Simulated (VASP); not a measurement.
# V3Ge: single point with PBE

Crystal: V3Ge.

```
V Ge
1.0
     4.78500    0.00000    0.00000
     0.00000    4.78500    0.00000
     0.00000    0.00000    4.78500
V Ge
6 2
Direct
  0.25000 0.00000 0.50000
  0.50000 0.75000 0.00000
  0.75000 0.00000 0.50000
  0.50000 0.25000 0.00000
  0.00000 0.50000 0.75000
  0.00000 0.50000 0.25000
  0.00000 0.00000 0.00000
  0.50000 0.50000 0.50000
```

```json
{
 "Program": "VASP 6.6.1",
 "Task": "single point",
 "Functional": "PBE",
 "Potentials or basis": "VASP PAW PBE potentials, release 64 (V_sv, Ge_d)",
 "Cutoff": "520 eV",
 "k mesh": "5 × 5 × 5",
 "Occupations": "gaussian, width 0.1 eV",
 "Spin": "collinear spin, twin_end start",
 "Starting moments": "[0.02, 0.02, 0.02, 0.02, 0.02, 0.02, -0.0, -0.0] μB"
}
```

* Pressure: -2.1 GPa
* Band gap on the k mesh: none (metal or under the smearing width)
* Net moment: 0.07 μB per cell
* Valence electrons inside the program's atomic spheres: V 11.62; Ge 12.55

Levels at points of the mesh, in eV from the Fermi level:
Spin up:
| k point | band 50 | band 51 | band 52 | band 53 | band 54 | band 55 | band 56 | band 57 |
| --- | --- | --- | --- | --- | --- | --- | --- | --- |
| (0.00, 0.00, 0.00) | -0.49 | -0.49 | -0.49 | -0.04 | -0.04 | 1.82 | 1.82 | 1.82 |
Spin down:
```csv
k point,band 50,band 51,band 52,band 53,band 54,band 55,band 56,band 57
"(0.00, 0.00, 0.00)",-0.48,-0.48,-0.48,-0.03,-0.03,1.83,1.83,1.83
```

Run time: 3.4 min on 1 thread of Intel(R) Xeon(R) Platinum 8259CL CPU @ 2.50GHz (Skylake/Cascade Lake), on a shared host, peak memory 0.3 GiB.
